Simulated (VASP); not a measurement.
A run of VASP 6.6.1 is set up as follows.

The input INCAR:

```
SYSTEM = YZn
ADDGRID = .False. ; ALGO = Normal
EDIFF = 1E-8 ; ENCUT = 900
ISIF = 2 ; ISMEAR = 1
LASPH = .True. ; LCHARG = .False.
LMIXTAU = .True. ; LREAL = .False.
LWAVE = .False. ; METAGGA = R2SCAN
NBANDS = 18 ; NELM = 100
PREC = Accurate ; SIGMA = 0.1
```

The input KPOINTS:

```
k-points
0
Gamma
  18 18 18
  0 0 0
```

POSCAR

```
YZn
1.0
    3.5600000000      0.0000000000      0.0000000000
    0.0000000000      3.5600000000      0.0000000000
    0.0000000000      0.0000000000      3.5600000000
Y Zn
1 1
Direct
    0.0000000000      0.0000000000      0.0000000000
    0.5000000000      0.5000000000      0.5000000000
```

Potentials or basis: VASP PAW PBE potentials, release 64 (Y_sv, Zn).

Run with:

```sh
$ cat potpaw_PBE.64/Y_sv/POTCAR potpaw_PBE.64/Zn/POTCAR > POTCAR
$ mpirun -np 1 vasp_std > vasp.out
```

**Question.** Estimate the pressure.

**Answer.** 0.4 GPa.

**Question.** What does it give for the band gap on the k mesh?

**Answer.** None (metal or under the smearing width).

Caveat: the PAW data sets were made with another functional, which shifts forces and pressure a little.

Time and hardware: the r2SCAN single point behind this (2 atoms in its input) took 13 min on one MPI rank of Intel Xeon 6975P-C (Granite Rapids). The host was shared with other jobs.
